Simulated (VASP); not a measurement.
# MgCd3 (Pm-3m) in VASP: a series of runs, part 2 of 2

VASP 6.6.1.

**4. Single point, r2SCAN**

This run uses another cell than the first one, of 22.53 Å³/atom, 1.060 times its volume.

Contents of POSCAR:

```
MgCd3
1.0
    4.4832697236      0.0000000000      0.0000000000
    0.0000000000      4.4832697236      0.0000000000
    0.0000000000      0.0000000000      4.4832697236
Mg Cd
1 3
Direct
    0.0000000000      0.0000000000      0.0000000000
    0.5000000000      0.5000000000      0.0000000000
    0.5000000000      0.0000000000      0.5000000000
    0.0000000000      0.5000000000      0.5000000000
```

Contents of INCAR.step1:

```
ALGO = Normal ; EDIFF = 1E-4
ENCUT = 520 ; GGA = PE
ISMEAR = 0 ; LASPH = True
LCHARG = False ; LREAL = False
LWAVE = True ; NBANDS = 27
NELM = 100 ; PREC = Accurate
SIGMA = 0.1
```

Contents of INCAR.step2:

```
ALGO = Normal ; EDIFF = 1E-7
ENCUT = 520 ; ISIF = 2
ISMEAR = 0 ; ISTART = 1
LASPH = True ; LCHARG = True
LELF = True ; LMIXTAU = True
LREAL = False ; LVHAR = True
LWAVE = False ; METAGGA = R2SCAN
NBANDS = 27 ; NELM = 100
PREC = Accurate ; SIGMA = 0.1
```

Contents of KPOINTS:

```
k-points
0
Gamma
  10 10 10
```

Potentials or basis: VASP PAW PBE potentials, release 64 (Mg, Cd).

Run with:

```
cat potpaw_PBE.64/Mg/POTCAR potpaw_PBE.64/Cd/POTCAR > POTCAR
cp INCAR.step1 INCAR
mpirun -np 1 vasp_std > vasp.out
cp INCAR.step2 INCAR
mpirun -np 1 vasp_std > vasp.out
```

OUTCAR:

```text
EDIFF = 1E-7
   ENCUT = 520
   ISIF = 2
   ISMEAR = 0
   ISTART = 1
   LASPH = True
   LREAL = False
   METAGGA = R2SCAN
   NELM = 100
   PREC = Accurate

 ion  position               nearest neighbor table
   1  0.000  0.000  0.000-   2 3.17   3 3.17   4 3.17   3 3.17   4 3.17   2 3.17   4 3.17   4 3.17
                             2 3.17   3 3.17   3 3.17   2 3.17
   2  0.500  0.500  0.000-   1 3.17   3 3.17   4 3.17   3 3.17   4 3.17   1 3.17   3 3.17   3 3.17
                             1 3.17   4 3.17   4 3.17   1 3.17
   3  0.500  0.000  0.500-   1 3.17   2 3.17   4 3.17   1 3.17   2 3.17   2 3.17   4 3.17   2 3.17
                             1 3.17   4 3.17   1 3.17   4 3.17
   4  0.000  0.500  0.500-   1 3.17   2 3.17   3 3.17   1 3.17   2 3.17   1 3.17   3 3.17   1 3.17
                             2 3.17   3 3.17   2 3.17   3 3.17

  LATTYP: Found a simple cubic cell.
 ALAT       =     4.4832697236

  Lattice vectors:

 A1 = (   4.4832697236,   0.0000000000,   0.0000000000)
 A2 = (   0.0000000000,   4.4832697236,   0.0000000000)
 A3 = (   0.0000000000,   0.0000000000,   4.4832697236)

Analysis of symmetry for initial positions (statically):
=====================================================================
 Subroutine PRICEL returns:
 Original cell was already a primitive cell.

 Routine SETGRP: Setting up the symmetry group for a
 simple cubic supercell.

 Subroutine GETGRP returns: Found 48 space group operations
 (whereof 48 operations were pure point group operations)
 out of a pool of 48 trial point group operations.

The static configuration has the point symmetry O_h .

Analysis of symmetry for dynamics (positions and initial velocities):
=====================================================================
 Subroutine PRICEL returns:
 Original cell was already a primitive cell.

 Routine SETGRP: Setting up the symmetry group for a
 simple cubic supercell.

 Subroutine GETGRP returns: Found 48 space group operations
 (whereof 48 operations were pure point group operations)
[... 127 lines left out ...]
  volume/ion in A,a.u.               =      22.53       152.03
  Fermi-wavevector in a.u.,A,eV,Ry     =   1.227650  2.319922 20.505667  1.507124
  Thomas-Fermi vector in A             =   2.362605
   LORBIT       =      0    0 simple, 1 ext, 2 COOP (PROOUT), +10 PAW based schemes
   METAGGA = R2SCAN    functional components
   LHFCALC =     F    Hartree Fock is set to
   AEXX    =    0.0000 exact exchange contribution
   IVDW    =     0    specifies the selected vdW correction
   LEPSILON=     F    determine dielectric tensor
   LRPA    =     F    only Hartree local field effects (RPA)
 non-spin polarized calculation
 Gauss-broadening in eV      SIGMA  =   0.10
  energy-cutoff  :      520.00
  volume of cell :       90.11
 maximum number of plane-waves:      2469
 NGX is ok and might be reduce to    36
   NGX = 17   NGY = 17   NGZ = 17

 number of electron      38.0000035 magnetization

 Free energy of the ion-electron system (eV)
  ---------------------------------------------------
  ext. energy  EPLUGINS =         0.00000000
  ---------------------------------------------------
  free energy    TOTEN  =       -64.62324012 eV

  energy without entropy =      -64.61774359  energy(sigma->0) =      -64.62049185

 E-fermi :   2.6514     XC(G=0): -11.0204

 val. band max:        2.6378905410   @ k =   0.4000   0.4000   0.2000
 cond. band min:       2.7112078264   @ k =   0.4000   0.4000   0.4000
 fundamental gap:      0.0733172854
 Fermi energy:         2.6513783438

 k-point     1 :       0.0000    0.0000    0.0000
  band No.  band energies     occupation
      1      -7.3273      2.00000
      2      -7.2196      2.00000
      3      -7.2196      2.00000
      4      -7.2196      2.00000
      5      -6.9840      2.00000
      6      -6.9840      2.00000
[... 709 lines left out ...]
     26       8.8496      0.00000
     27       9.3319      0.00000

 [... further k-points ...]

------------------------ aborting loop because EDIFF is reached ----------------------------------------

  FORCE on cell =-STRESS in cart. coord.  units (eV):
  Direction    XX          YY          ZZ          XY          YZ          ZX
  --------------------------------------------------------------------------------------
  -------------------------------------------------------------------------------------
  Total       -1.5039756     -1.5039756     -1.5039756      0.0000000     -0.0000000      0.0000000
  in kB      -26.7403309    -26.7403309    -26.7403309      0.0000000     -0.0000000      0.0000000
  external PRESSURE =     -26.7403309 kB  Pullay stress =       0.0000000 kB

 VOLUME and BASIS-vectors are now :
 -----------------------------------------------------------------------------
  energy-cutoff  :      520.00
  volume of cell :       90.11
      direct lattice vectors                 reciprocal lattice vectors
     4.483269724  0.000000000  0.000000000     0.223051492  0.000000000  0.000000000
     0.000000000  4.483269724  0.000000000     0.000000000  0.223051492  0.000000000
     0.000000000  0.000000000  4.483269724     0.000000000  0.000000000  0.223051492

 POSITION                                       TOTAL-FORCE (eV/Angst)
 -----------------------------------------------------------------------------------
      0.00000      0.00000      0.00000         0.000000      0.000000      0.000000
      2.24163      2.24163      0.00000         0.000000      0.000000      0.000000
      2.24163      0.00000      2.24163         0.000000      0.000000      0.000000
      0.00000      2.24163      2.24163         0.000000      0.000000      0.000000
 -----------------------------------------------------------------------------------
    total drift:                                0.000000      0.000000      0.000000

  FREE ENERGIE OF THE ION-ELECTRON SYSTEM (eV)
  ---------------------------------------------------
  free  energy   TOTEN  =       -64.6232401170 eV

  energy  without entropy=      -64.6177435850  energy(sigma->0) =      -64.62049185
```

OUTCAR.step1:

```text
EDIFF = 1E-4
   ENCUT = 520
   GGA = PE
   ISMEAR = 0
[... 954 lines left out ...]
      0.00000      0.00000      0.00000         0.000000      0.000000      0.000000
      2.24163      2.24163      0.00000         0.000000      0.000000      0.000000
      2.24163      0.00000      2.24163         0.000000      0.000000      0.000000
      0.00000      2.24163      2.24163         0.000000      0.000000      0.000000
 -----------------------------------------------------------------------------------
    total drift:                                0.000000      0.000000      0.000000

  FREE ENERGIE OF THE ION-ELECTRON SYSTEM (eV)
  ---------------------------------------------------
  free  energy   TOTEN  =        -4.0142553844 eV

  energy  without entropy=       -4.0074394275  energy(sigma->0) =       -4.01084741
```

OSZICAR.step1:

```text
N       E                     dE             d eps       ncg     rms          rms(c)
DAV:   1     0.275147468789E+03    0.27515E+03   -0.19371E+04  3064   0.134E+03
DAV:   2     0.406873643999E+01   -0.27108E+03   -0.26185E+03  3137   0.354E+02
DAV:   3    -0.417631841360E+01   -0.82451E+01   -0.82154E+01  3548   0.682E+01
DAV:   4    -0.419821086499E+01   -0.21892E-01   -0.21889E-01  3362   0.330E+00
DAV:   5    -0.419830032015E+01   -0.89455E-04   -0.89455E-04  3378   0.201E-01    0.445E+00
DAV:   6    -0.402512751699E+01    0.17317E+00   -0.51677E-01  3548   0.688E+00    0.383E+00
DAV:   7    -0.401570969550E+01    0.94178E-02   -0.36881E-02  3223   0.137E+00    0.213E+00
DAV:   8    -0.401420582460E+01    0.15039E-02   -0.65443E-03  3208   0.706E-01    0.116E-01
DAV:   9    -0.401425538440E+01   -0.49560E-04   -0.11398E-04  2571   0.772E-02
   1 F= -.40142554E+01 E0= -.40108474E+01  d E =-.681596E-02
```

It took 2.7 min on 1 thread of Intel Xeon 6975P-C (Granite Rapids), shared host; peak memory 0.29 GiB.

What came out:

* Free energy: -64.6232 eV
* Pressure: -2.7 GPa
* Band gap on the k mesh: none (metal or under the smearing width)

Caveat: the PAW data sets were made with another functional, which shifts forces and pressure a little.

**5. Single point, r2SCAN**

This run uses another cell than the first one, of 19.98 Å³/atom, 0.940 times its volume.

Contents of POSCAR:

```
MgCd3
1.0
    4.3072710016      0.0000000000      0.0000000000
    0.0000000000      4.3072710016      0.0000000000
    0.0000000000      0.0000000000      4.3072710016
Mg Cd
1 3
Direct
    0.0000000000      0.0000000000      0.0000000000
    0.5000000000      0.5000000000      0.0000000000
    0.5000000000      0.0000000000      0.5000000000
    0.0000000000      0.5000000000      0.5000000000
```

Contents of INCAR.step1:

```
SYSTEM = MgCd3
PREC = Accurate
ENCUT = 520
ISMEAR = 0
SIGMA = 0.1
LREAL = .False.
LASPH = .True.
NELM = 100
NBANDS = 27
GGA = PE
ALGO = Normal
EDIFF = 1E-4
LWAVE = .True.
LCHARG = .False.
```

Contents of INCAR.step2:

```
SYSTEM = MgCd3
PREC = Accurate
ENCUT = 520
EDIFF = 1E-6
ISMEAR = 0
SIGMA = 0.1
LREAL = .False.
LASPH = .True.
NELM = 100
ALGO = Normal
ISIF = 2
LWAVE = .False.
LCHARG = .False.
METAGGA = R2SCAN
LMIXTAU = .True.
NBANDS = 27
ISTART = 1
```

Contents of KPOINTS:

```
regular mesh
0
Gamma
  10 10 10
  0 0 0
```

Potentials or basis: VASP PAW PBE potentials, release 64 (Mg, Cd).

Run with:

```
cat potpaw_PBE.64/Mg/POTCAR potpaw_PBE.64/Cd/POTCAR > POTCAR
cp INCAR.step1 INCAR
mpirun -np 1 vasp_std > vasp.out
cp INCAR.step2 INCAR
mpirun -np 1 vasp_std > vasp.out
```

OUTCAR:

```text
SYSTEM = MgCd3
   PREC = Accurate
   ENCUT = 520
   EDIFF = 1E-6
   ISMEAR = 0
   LREAL = .False.
   LASPH = .True.
   NELM = 100
   ISIF = 2
   METAGGA = R2SCAN
   ISTART = 1

 ion  position               nearest neighbor table
   1  0.000  0.000  0.000-   2 3.05   3 3.05   4 3.05   3 3.05   4 3.05   2 3.05   4 3.05   4 3.05
                             2 3.05   3 3.05   3 3.05   2 3.05
   2  0.500  0.500  0.000-   1 3.05   3 3.05   4 3.05   3 3.05   4 3.05   1 3.05   3 3.05   3 3.05
                             1 3.05   4 3.05   4 3.05   1 3.05
   3  0.500  0.000  0.500-   1 3.05   2 3.05   4 3.05   1 3.05   2 3.05   2 3.05   4 3.05   2 3.05
                             1 3.05   4 3.05   1 3.05   4 3.05
   4  0.000  0.500  0.500-   1 3.05   2 3.05   3 3.05   1 3.05   2 3.05   1 3.05   3 3.05   1 3.05
                             2 3.05   3 3.05   2 3.05   3 3.05

  LATTYP: Found a simple cubic cell.
 ALAT       =     4.3072710016

  Lattice vectors:

 A1 = (   4.3072710016,   0.0000000000,   0.0000000000)
 A2 = (   0.0000000000,   4.3072710016,   0.0000000000)
 A3 = (   0.0000000000,   0.0000000000,   4.3072710016)

Analysis of symmetry for initial positions (statically):
=====================================================================
 Subroutine PRICEL returns:
 Original cell was already a primitive cell.

 Routine SETGRP: Setting up the symmetry group for a
 simple cubic supercell.

 Subroutine GETGRP returns: Found 48 space group operations
 (whereof 48 operations were pure point group operations)
 out of a pool of 48 trial point group operations.

The static configuration has the point symmetry O_h .

Analysis of symmetry for dynamics (positions and initial velocities):
=====================================================================
 Subroutine PRICEL returns:
 Original cell was already a primitive cell.

 Routine SETGRP: Setting up the symmetry group for a
 simple cubic supercell.

 Subroutine GETGRP returns: Found 48 space group operations
 (whereof 48 operations were pure point group operations)
 out of a pool of 48 trial point group operations.

The dynamic configuration has the point symmetry O_h .

 Subroutine INISYM returns: Found 48 space group operations
 (whereof 48 operations are pure point group operations),
 and found     1 'primitive' translations

----------------------------------------------------------------------------------------

                                     Primitive cell

  volume of cell :      79.9110

  direct lattice vectors                    reciprocal lattice vectors
     4.307271002  0.000000000  0.000000000     0.232165564  0.000000000  0.000000000
     0.000000000  4.307271002  0.000000000     0.000000000  0.232165564  0.000000000
     0.000000000  0.000000000  4.307271002     0.000000000  0.000000000  0.232165564

  length of vectors
     4.307271002  4.307271002  4.307271002     0.232165564  0.232165564  0.232165564

  position of ions in fractional coordinates (direct lattice)
     0.000000000  0.000000000  0.000000000
     0.500000000  0.500000000  0.000000000
     0.500000000  0.000000000  0.500000000
     0.000000000  0.500000000  0.500000000

  ion indices of the primitive-cell ions
   primitive index   ion index
                 1           1
                 2           2
[... 30 lines left out ...]
            Coordinates               Weight
  0.000000  0.000000  0.000000      1.000000
  0.100000  0.000000  0.000000      6.000000
  0.200000  0.000000  0.000000      6.000000
  0.300000  0.000000  0.000000      6.000000
  0.400000  0.000000  0.000000      6.000000
  0.500000  0.000000  0.000000      3.000000
[... 16 lines left out ...]
  0.200000  0.100000  0.100000     24.000000
  0.300000  0.100000  0.100000     24.000000
 [... further k-points ...]
   k-points           NKPTS =     56   k-points in BZ     NKDIM =     56   number of bands    NBANDS=     27
   number of dos      NEDOS =    301   number of ions     NIONS =      4
   total plane-waves  NPLWV =  32768
   dimension x,y,z NGX =    32 NGY =   32 NGZ =   32
   dimension x,y,z NGXF=    64 NGYF=   64 NGZF=   64
   ions per type =               1   3
   NGX,Y,Z   is equivalent  to a cutoff of  12.35, 12.35, 12.35 a.u.
   NGXF,Y,Z  is equivalent  to a cutoff of  24.70, 24.70, 24.70 a.u.
 SYSTEM =  MgCd3
   PREC   = accura    normal or accurate (medium, high low for compatibility)
   ISTART =      1    job   : 0-new  1-cont  2-samecut
   ICHARG =      0    charge: 1-file 2-atom 10-const
   ISPIN  =      1    spin polarized calculation?
   LNONCOLLINEAR =      F non collinear calculations
   LSORBIT =      F    spin-orbit coupling
   LASPH  =      T    aspherical Exc in radial PAW
   ENCUT  =  520.0 eV  38.22 Ry    6.18 a.u.   8.01  8.01  8.01*2*pi/ulx,y,z
   NELM   =    100;   NELMIN=  2; NELMDL=  0     # of ELM steps
   EDIFF  = 0.1E-05   stopping-criterion for ELM
   LREAL  =      F    real-space projection
   EDIFFG = 0.1E-04   stopping-criterion for IOM
   NSW    =      0    number of steps for IOM
   IBRION =     -1    ionic relax: 0-MD 1-quasi-New 2-CG
   NFREE  =      0    steps in history (QN), initial steepest desc. (CG)
   ISIF   =      2    stress and relaxation
   ISYM   =      2    0-nonsym 1-usesym 2-fastsym
   POTIM  = 0.5000    time-step for ionic-motion
   TEBEG  =    0.0;   TEEND  =   0.0 temperature during run
   PSTRESS=    0.0 pullay stress
   NELECT =      38.0000    total number of electrons
   NUPDOWN=      -1.0000    fix difference up-down
   EMIN   =  10.00;   EMAX   =-10.00  energy-range for DOS
   EFERMI =   0.00;   METHOD = LEGACY
   ISMEAR =     0;   SIGMA  =   0.10  broadening in eV -4-tet -1-fermi 0-gaus
   EFERMI_NEDOS =   21; number of points for ismear=-14 and -15
   IALGO  =     38    algorithm
   IMIX   =      4    mixing-type and parameters
     AMIX     =   0.40;   BMIX     =  1.00
     AMIX_MAG =   1.60;   BMIX_MAG =  1.00
  volume/ion in A,a.u.               =      19.98       134.82
  Fermi-wavevector in a.u.,A,eV,Ry     =   1.277813  2.414716 22.215661  1.632805
  Thomas-Fermi vector in A             =   2.410391
   LORBIT       =      0    0 simple, 1 ext, 2 COOP (PROOUT), +10 PAW based schemes
   METAGGA = R2SCAN    functional components
   LHFCALC =     F    Hartree Fock is set to
   AEXX    =    0.0000 exact exchange contribution
   IVDW    =     0    specifies the selected vdW correction
   LEPSILON=     F    determine dielectric tensor
   LRPA    =     F    only Hartree local field effects (RPA)
 non-spin polarized calculation
 Gauss-broadening in eV      SIGMA  =   0.10
  energy-cutoff  :      520.00
  volume of cell :       79.91
 maximum number of plane-waves:      2192
   NGX = 17   NGY = 17   NGZ = 17

 number of electron      37.9999974 magnetization

 Free energy of the ion-electron system (eV)
  ---------------------------------------------------
  ext. energy  EPLUGINS =         0.00000000
  ---------------------------------------------------
  free energy    TOTEN  =       -64.60566284 eV

  energy without entropy =      -64.59944153  energy(sigma->0) =      -64.60255218

 E-fermi :   3.5037     XC(G=0): -11.6642

 val. band max:        3.4906428263   @ k =   0.5000   0.4000   0.4000
 cond. band min:       3.5087479139   @ k =   0.3000   0.3000   0.1000
 fundamental gap:      0.0181050876
 Fermi energy:         3.5036662150

 k-point     1 :       0.0000    0.0000    0.0000
  band No.  band energies     occupation
      1      -7.0099      2.00000
      2      -6.8365      2.00000
      3      -6.8365      2.00000
      4      -6.8365      2.00000
      5      -6.5585      2.00000
      6      -6.5585      2.00000
[... 709 lines left out ...]
     26      10.2583      0.00000
     27      10.7521      0.00000

 [... further k-points ...]

------------------------ aborting loop because EDIFF is reached ----------------------------------------

  FORCE on cell =-STRESS in cart. coord.  units (eV):
  Direction    XX          YY          ZZ          XY          YZ          ZX
  --------------------------------------------------------------------------------------
  -------------------------------------------------------------------------------------
  Total        2.0000957      2.0000957      2.0000957     -0.0000000     -0.0000000      0.0000000
  in kB       40.1009591     40.1009591     40.1009591     -0.0000000     -0.0000000      0.0000000
  external PRESSURE =      40.1009591 kB  Pullay stress =       0.0000000 kB

 VOLUME and BASIS-vectors are now :
 -----------------------------------------------------------------------------
  energy-cutoff  :      520.00
  volume of cell :       79.91
      direct lattice vectors                 reciprocal lattice vectors
     4.307271002  0.000000000  0.000000000     0.232165564  0.000000000  0.000000000
     0.000000000  4.307271002  0.000000000     0.000000000  0.232165564  0.000000000
     0.000000000  0.000000000  4.307271002     0.000000000  0.000000000  0.232165564

 POSITION                                       TOTAL-FORCE (eV/Angst)
 -----------------------------------------------------------------------------------
      0.00000      0.00000      0.00000         0.000000      0.000000      0.000000
      2.15364      2.15364      0.00000         0.000000      0.000000      0.000000
      2.15364      0.00000      2.15364         0.000000      0.000000      0.000000
      0.00000      2.15364      2.15364         0.000000      0.000000      0.000000
 -----------------------------------------------------------------------------------
    total drift:                                0.000000     -0.000000     -0.000000

  FREE ENERGIE OF THE ION-ELECTRON SYSTEM (eV)
  ---------------------------------------------------
  free  energy   TOTEN  =       -64.6056628373 eV

  energy  without entropy=      -64.5994415275  energy(sigma->0) =      -64.60255218
```

It took 83 s on 1 thread of Intel Xeon 6975P-C (Granite Rapids), shared host; peak memory 0.26 GiB.

What came out:

```yaml
Free_energy: -64.6057 eV
Pressure: 4.0 GPa
Band_gap_on_the_k_mesh: none (metal or under the smearing width)
```

Levels at points of the mesh, in eV from the Fermi level:
```tsv
k point	band 16	band 17	band 18	band 19	band 20	band 21	band 22	band 23
(0.00, 0.00, 0.00)	-8.67	-1.00	-1.00	-1.00	1.15	1.15	3.19	7.65
(0.50, 0.00, 0.00)	-7.18	-6.86	1.57	1.57	2.38	2.38	2.82	2.84
(0.50, 0.50, 0.00)	-5.03	-4.41	-4.41	-3.87	3.94	3.94	5.12	5.16
(0.50, 0.50, 0.50)	-2.75	-2.75	-2.75	-2.70	-1.74	-1.74	-1.74	0.51
```

Caveat: the PAW data sets were made with another functional, which shifts forces and pressure a little.

**6. Overview**

```tsv
cell	gap on the mesh (eV)	pressure (GPa)
Pm-3m, 21.25 Å³/atom	none	0.1
Pm-3m, 22.53 Å³/atom	none	-2.7
Pm-3m, 19.98 Å³/atom	none	4.0
```

Alike in all rows: task single point; level r2SCAN; potentials or basis VASP PAW PBE potentials, release 64 (Mg, Cd); no spin polarisation; k mesh 10 × 10 × 10; cutoff (eV) 520; smearing gaussian 0.1 eV.

Every run on the cell as given and a fine mesh finds a metal.

Caveats: the PAW data sets were made with another functional, which shifts forces and pressure a little.

Absolute energies hang on the potentials; compare differences alone.
